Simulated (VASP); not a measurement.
## A single sheet of SnSe2: relaxation and electronic structure

How does a single sheet of SnSe2 behave as a surface?

Program: VASP 6.6.1. Level of theory: LDA; plane waves and PAW (Se, Sn). Results are calculated unless marked as measured.

Most raw output is cut from this account.

**1. Starting point**

The cell holds 3 atoms: 2 Se and 1 Sn. Cell: a = 3.811 Å, b = 3.811 Å, c = 18.056 Å, α = 90.0°, β = 90.0°, γ = 120.0°. It derives from SnSe2. 1 sheet cut from a layered arrangement of the crystal. Vacuum lies along c.

**2. Surface relaxation**

All atoms relax at the fixed cell.

Input file INCAR:

```
SYSTEM = SnSe2
PREC = Normal
ENCUT = 300
EDIFF = 1E-05
NELM = 120
ISMEAR = 0
SIGMA = 0.05
LREAL = .FALSE.
ALGO = Fast
GGA = CA
NBANDS = 14
LORBIT = 11
LWAVE = .FALSE.
LCHARG = .FALSE.
KPAR = 2
IBRION = 2
NSW = 40
ISIF = 2
EDIFFG = -0.03
POTIM = 0.4
MAXMIX = 40
IDIPOL = 3
LDIPOL = .TRUE.
DIPOL = 0.5 0.5 0.5
```

Input file POSCAR:

```
SnSe2
1.0
    3.8110000000      0.0000000000      0.0000000000
   -1.9055000000      3.3004228140      0.0000000000
    0.0000000000      0.0000000000     18.0557280000
Se Sn
2 1
Direct
    0.3333333330      0.6666666670      0.5846193520
    0.6666666670      0.3333333330      0.4153806480
    0.0000000000      0.0000000000      0.5000000000
```

Input file KPOINTS:

```
Automatic mesh
0
Gamma
9 9 1
0 0 0
```

Potentials, in the order of the species: Se and Sn (LDA family, release 64).

Started as:

```
$ mpirun -np 2 vasp_std
```

It took 4.8 s on 2 MPI ranks of Intel Xeon 6975P-C (Granite Rapids), shared host; peak memory 0.28 GiB.

The gap is read on the k-mesh alone, so it is an upper bound where the band edges lie off the mesh. The data set Sn keeps the semicore shell frozen, which is cheaper and a little less accurate. The run keeps the 12 symmetry operations of its start, so it cannot find a distortion of lower symmetry.

The steps of the relaxation:

```tsv
step	energy less that of the first step (eV)	largest force (eV/Å)
1	0.0000	0.3929
2	-0.0096	0.2342
3	-0.0150	0.0375
4	-0.0151	0.0030
```

The atoms that moved most (Å):

```tsv
atom	dx	dy	dz	length
Se1	0.000	0.000	0.038	0.038
Se2	0.000	0.000	-0.038	0.038
```

Final coordinates:

```xyz
3
Lattice="3.8110 0.0000 0.0000 -1.9055 3.3004 0.0000 0.0000 0.0000 18.0557" Properties=species:S:1:pos:R:3
Se    0.0000    2.2003   10.5937
Se    1.9055    1.1001    7.4620
Sn    0.0000    0.0000    9.0279
```

Numbers from this step:

```yaml
electronic_cycles: 30
electrons: 16
free_energy_toten: -13.67 eV
fermi_energy: -2.826 eV
metallic: no
dipole_moment: 0, 0, 0 e·Å
gap_on_the_k_mesh: 0.8062 eV
least_direct_gap_on_the_k_mesh: 1.128 eV
```

The run ended after 4 ionic steps, 0.015 eV below its first step, once the forces on the free atoms met EDIFFG = -0.03.

**3. Potential and states of the slab**

A static run writes the electrostatic potential without exchange and correlation (LVHAR), which is flat in the vacuum and gives the level to count from. The dipole correction cancels the field that unlike faces would set up across the vacuum.

Input file INCAR:

```
SYSTEM = SnSe2
PREC = Normal
ENCUT = 300
EDIFF = 1E-06
NELM = 120
ISMEAR = 0
SIGMA = 0.05
LREAL = .FALSE.
ALGO = Fast
GGA = CA
NBANDS = 21
LORBIT = 11
LWAVE = .FALSE.
LCHARG = .TRUE.
IDIPOL = 3
LDIPOL = .TRUE.
DIPOL = 0.5 0.5 0.5
LVHAR = .TRUE.
LVACPOTAV = .TRUE.
LELF = .TRUE.
NEDOS = 1500
```

Input file POSCAR:

```
SnSe2
1.0
    3.8110000000      0.0000000000      0.0000000000
   -1.9055000000      3.3004228140      0.0000000000
    0.0000000000      0.0000000000     18.0557280000
Se Sn
2 1
Direct
    0.3333333330      0.6666666670      0.5867236520
    0.6666666670      0.3333333330      0.4132763480
    0.0000000000      0.0000000000      0.5000000000
```

KPOINTS is that of step 2.

Input file KPOINTS_OPT:

```
Line mode
14
Line-mode
Reciprocal
  0.00000000   0.00000000   0.00000000 GAMMA
  0.50000000   0.00000000   0.00000000 M

  0.50000000   0.00000000   0.00000000 M
  0.33333333   0.33333333   0.00000000 K

  0.33333333   0.33333333   0.00000000 K
  0.00000000   0.00000000   0.00000000 GAMMA
```

Started as:

```
$ mpirun -np 2 vasp_std
```

It took 10 s on 2 MPI ranks; peak memory 0.27 GiB.

Numbers from this step:

* electronic cycles: 20
* Fermi energy: -2.843 eV
* least gap on mesh and path: 0.7455 eV
* least direct gap on mesh and path: 1.084 eV
* vacuum levels: 3.168, 3.168 eV
* ionisation potentials of the upper and lower face: 6.241, 6.241 eV
* electron affinities of the upper and lower face: 5.496, 5.496 eV

The electronic bands at the labelled points (eV, zero at the valence-band top; v1 is the highest filled band, c1 the lowest empty one):

```tsv
point	v4	v3	v2	v1	c1	c2	c3	c4
Γ	-0.52	-0.52	-0.09	-0.09	1.55	2.95	4.56	4.56
0.46 of the way	-1.82	-1.56	-0.85	-0.07	1.97	3.98	5.43	5.46
M	-2.33	-2.33	-0.71	-0.34	0.75	4.00	5.43	5.59
0.46 of the way	-3.12	-2.55	-0.86	-0.67	1.51	5.03	5.32	5.67
K	-3.77	-3.37	-0.84	-0.84	1.88	5.31	5.31	6.67
0.46 of the way	-2.98	-1.64	-1.07	-0.45	2.19	4.67	5.25	5.67
Γ	-0.52	-0.52	-0.09	-0.09	1.55	2.95	4.56	4.56
```

Of the projections kept (Se, Sn), the largest for each band there; the rest of the weight can lie on other orbitals:

```tsv
point	v4	v3	v2	v1	c1	c2	c3	c4
Γ	Se 0.73	Se 0.73	Se 0.87	Se 0.87	Se 0.56	Sn 0.69	Sn 0.76	Sn 0.76
M	Se 0.58	Se 0.67	Se 0.88	Se 0.89	Se 0.51	Sn 0.55	Sn 0.58	Sn 0.59
K	Se 0.59	Se 0.55	Se 0.89	Se 0.89	Se 0.60	Sn 0.52	Sn 0.52	Sn 0.63
Γ	Se 0.73	Se 0.73	Se 0.87	Se 0.87	Se 0.56	Sn 0.69	Sn 0.76	Sn 0.76
```

The density of states has structure finer than the step of the table below, so its rows give means over 1 eV, whole bins alone (the curve runs from -12.0 to 8.69 eV). Peaks (eV: height): total -11.7: 9.08, -0.5: 8.31, 7.1: 6.87, 8.2: 7.47; Se s -11.7: 6.54; Se p -2.3: 2.46, -0.8: 3.47, -0.7: 3.30, -0.5: 4.57; Se d 5.4: 0.324, 6.2: 0.331, 6.9: 0.286, 8.2: 0.373; Sn s -7.1: 2.24, -6.9: 1.44, -6.3: 1.29, 2.0: 0.928.

Means over bins of 0.074 eV. Density of states against energy, zero at the valence-band top; means over each step; values in states/eV/cell:

```tsv
energy (eV)	total	Se s	Se p	Se d	Sn s	Sn p	Sn d
-11	0.00224	0.00163	8.0e-6	0	1.6e-5	5.8e-5	4.0e-5
-10	0	0	0	0	0	0	0
-9	0	0	0	0	0	0	0
-8	1.4e-5	0	0	0	9.0e-6	0	0
-7	1.17	0.0790	0.149	0.00885	0.678	0.00292	0.00459
-6	0.835	0.154	0.107	0.00326	0.385	0.00168	0.00286
-5	0.0478	0.00113	0.0141	1.8e-4	3.6e-5	0.0127	6.8e-5
-4	1.39	0.0284	0.428	0.00639	6.8e-4	0.348	0.0128
-3	1.86	0.0305	0.639	0.0117	0.00789	0.446	0.0246
-2	2.13	0.0301	0.847	0.0117	0.00844	0.439	0.0303
-1	3.19	0.0133	1.62	0.00665	0.0113	0.148	0.135
0	1.43	0.00122	0.810	0.00212	3.6e-4	0.0152	0.0850
1	0.655	0.00599	0.204	0.0121	0.159	0.0149	0.0166
2	1.35	0.0174	0.519	0.0169	0.321	0.0271	0.0208
3	0.0355	0.00413	0.00188	0.00109	6.0e-4	0.0126	6.4e-5
4	1.04	0.0764	0.113	0.0380	0.00604	0.346	0.00526
5	3.10	0.0879	0.459	0.156	0.00587	0.995	0.0317
6	3.50	0.0356	0.434	0.197	0.00529	0.716	0.188
7	2.21	0.00685	0.142	0.108	0.00492	0.0920	0.172
8	3.17	0.0156	0.176	0.128	0.00678	0.0681	0.182
```

Zero at the Fermi level. The planar average of the electrostatic potential by height:

```tsv
height (Å)	planar average of the electrostatic potential (eV)
0	6.01
1	6.01
2	6.01
3	6.01
4	6.01
5	5.98
6	5.46
7	-3.55
8	-6.03
9	-7.90
10	-5.79
11	-4.25
12	5.36
13	5.98
14	6.01
15	6.01
16	6.01
17	6.01
```

Density of states in the PAW spheres, an atom over height of the layer and energy from the Fermi level.

Ten even steps from '0' (0.00 states/eV) to '9' (1.38 states/eV), each cell a mean:
```
000
000
303
929
727
212
222
343
343
232
121
121
232
111
000
000
020
020
131
040
161
000
```
Columns: height of the layer (Å) from 7.5 to 10.6; rows upwards: energy from the Fermi level (eV) from -7.9 to 0.5.

ELF in the ca plane at fractional y = 0.000, with atoms of Sn within 0.2 Å of it. It is the smooth field of the valence electrons, not physical close to the nuclei.

Values, 5 rows by 16 columns, each cell a mean:
```
0.00 0.00 0.00 0.00 0.00 0.03 0.19 0.68 0.73 0.28 0.05 0.01 0.00 0.00 0.00 0.00
0.00 0.00 0.00 0.00 0.08 0.30 0.60 0.54 0.50 0.62 0.38 0.05 0.02 0.00 0.00 0.00
0.00 0.00 0.00 0.01 0.09 0.46 0.74 0.45 0.34 0.73 0.56 0.09 0.03 0.00 0.00 0.00
0.00 0.00 0.00 0.00 0.01 0.19 0.47 0.60 0.60 0.50 0.26 0.09 0.00 0.00 0.00 0.00
0.00 0.00 0.00 0.00 0.00 0.02 0.14 0.69 0.74 0.24 0.02 0.00 0.00 0.00 0.00 0.00
```
Columns run along c (18.1 Å), rows up along a (3.8 Å). Atoms in or near the plane, at fractional coordinates: Sn at (0.50, 0.00).

Electrostatic potential energy in the ca plane at fractional y = 0.000, with atoms of Sn within 0.2 Å of it. With pseudopotentials it is smooth inside the atoms' cores, unlike the true potential.

Ten even steps from '0' (-30 eV) to '9' (3 eV), each cell a mean:
```
99999999999999999985000027999999999999999999
99999999999999999987300158999999999999999999
99999999999999999888755688899999999999999999
99999999999999999878888887789999999999999999
99999999999999999878888887789999999999999999
99999999999999999888877888889999999999999999
99999999999999999988532478999999999999999999
99999999999999999986100048999999999999999999
99999999999999999984000027999999999999999999
```
Columns run along c (18.1 Å; values clipped at the 3rd and 97th percentile), rows up along a (3.8 Å). Atoms in or near the plane, at fractional coordinates: Sn at (0.50, 0.00).

Valence density in the ca plane at fractional y = 0.000, with atoms of Sn within 0.2 Å of it. It is the smooth field of the valence electrons, not physical close to the nuclei.

Values in e/Å³, 5 rows by 16 columns, each cell a mean:
```
0.00 0.00 0.00 0.00 0.00 0.01 0.08 0.17 0.15 0.11 0.02 0.00 0.00 0.00 0.00 0.00
0.00 0.00 0.00 0.00 0.00 0.03 0.19 0.22 0.21 0.21 0.05 0.00 0.00 0.00 0.00 0.00
0.00 0.00 0.00 0.00 0.00 0.05 0.28 0.20 0.17 0.30 0.08 0.00 0.00 0.00 0.00 0.00
0.00 0.00 0.00 0.00 0.00 0.03 0.15 0.23 0.22 0.18 0.04 0.00 0.00 0.00 0.00 0.00
0.00 0.00 0.00 0.00 0.00 0.01 0.07 0.14 0.10 0.10 0.01 0.00 0.00 0.00 0.00 0.00
```
Columns run along c (18.1 Å), rows up along a (3.8 Å). Atoms in or near the plane, at fractional coordinates: Sn at (0.50, 0.00).

The map of layer states is cut here 0.5 eV above the Fermi level, so it leaves out the states above that.

The vacuum level lies 6.24 eV above the highest filled level at the upper face; both faces agree, as the slab has next to no dipole.

The program found no field-free point at its default tolerance, but its printed level agrees with the flat part of the planar average.

**4. Putting the energies together**

This step: slab, LDA; plane waves and PAW (VASP 6.6.1).

This step runs nothing: it gathers the runs above.

This step gave:

```yaml
ionisation_potential_at_the_upper_face: 6.241 eV
```

**5. What came out**

```json
{"ionisation potential of the clean slab": "6.24 eV"}
```

The ionisation potential is 6.24 eV at both faces. The atom that ends on top (Se) moved outwards by 0.04 Å, counted from the mean of all atoms. Semilocal band edges put the ionisation potential too low and the gap too small. The cell in the plane was kept as given and was not relaxed here. The slab has a gap, so the level below the vacuum is counted from the highest filled level.

[Lines on the potential files, build, host, timing and source positions are cut from VASP's logs without a mark.]

[Logs are printed without paths, hosts, clocks, repeated set-up lines and the standing remarks that a program may print on its own settings, such as how far it seeks lower states.]

[Hosts, paths, dates, database ids (printed as entryN), source tags and the programs' standing remarks are cut or masked in the printed files.]

[Runs that stopped without an error message from VASP are left out.]

[In band tables of VASP the shares of atoms and orbitals are scaled to a sum of 1 inside the atoms' spheres.]
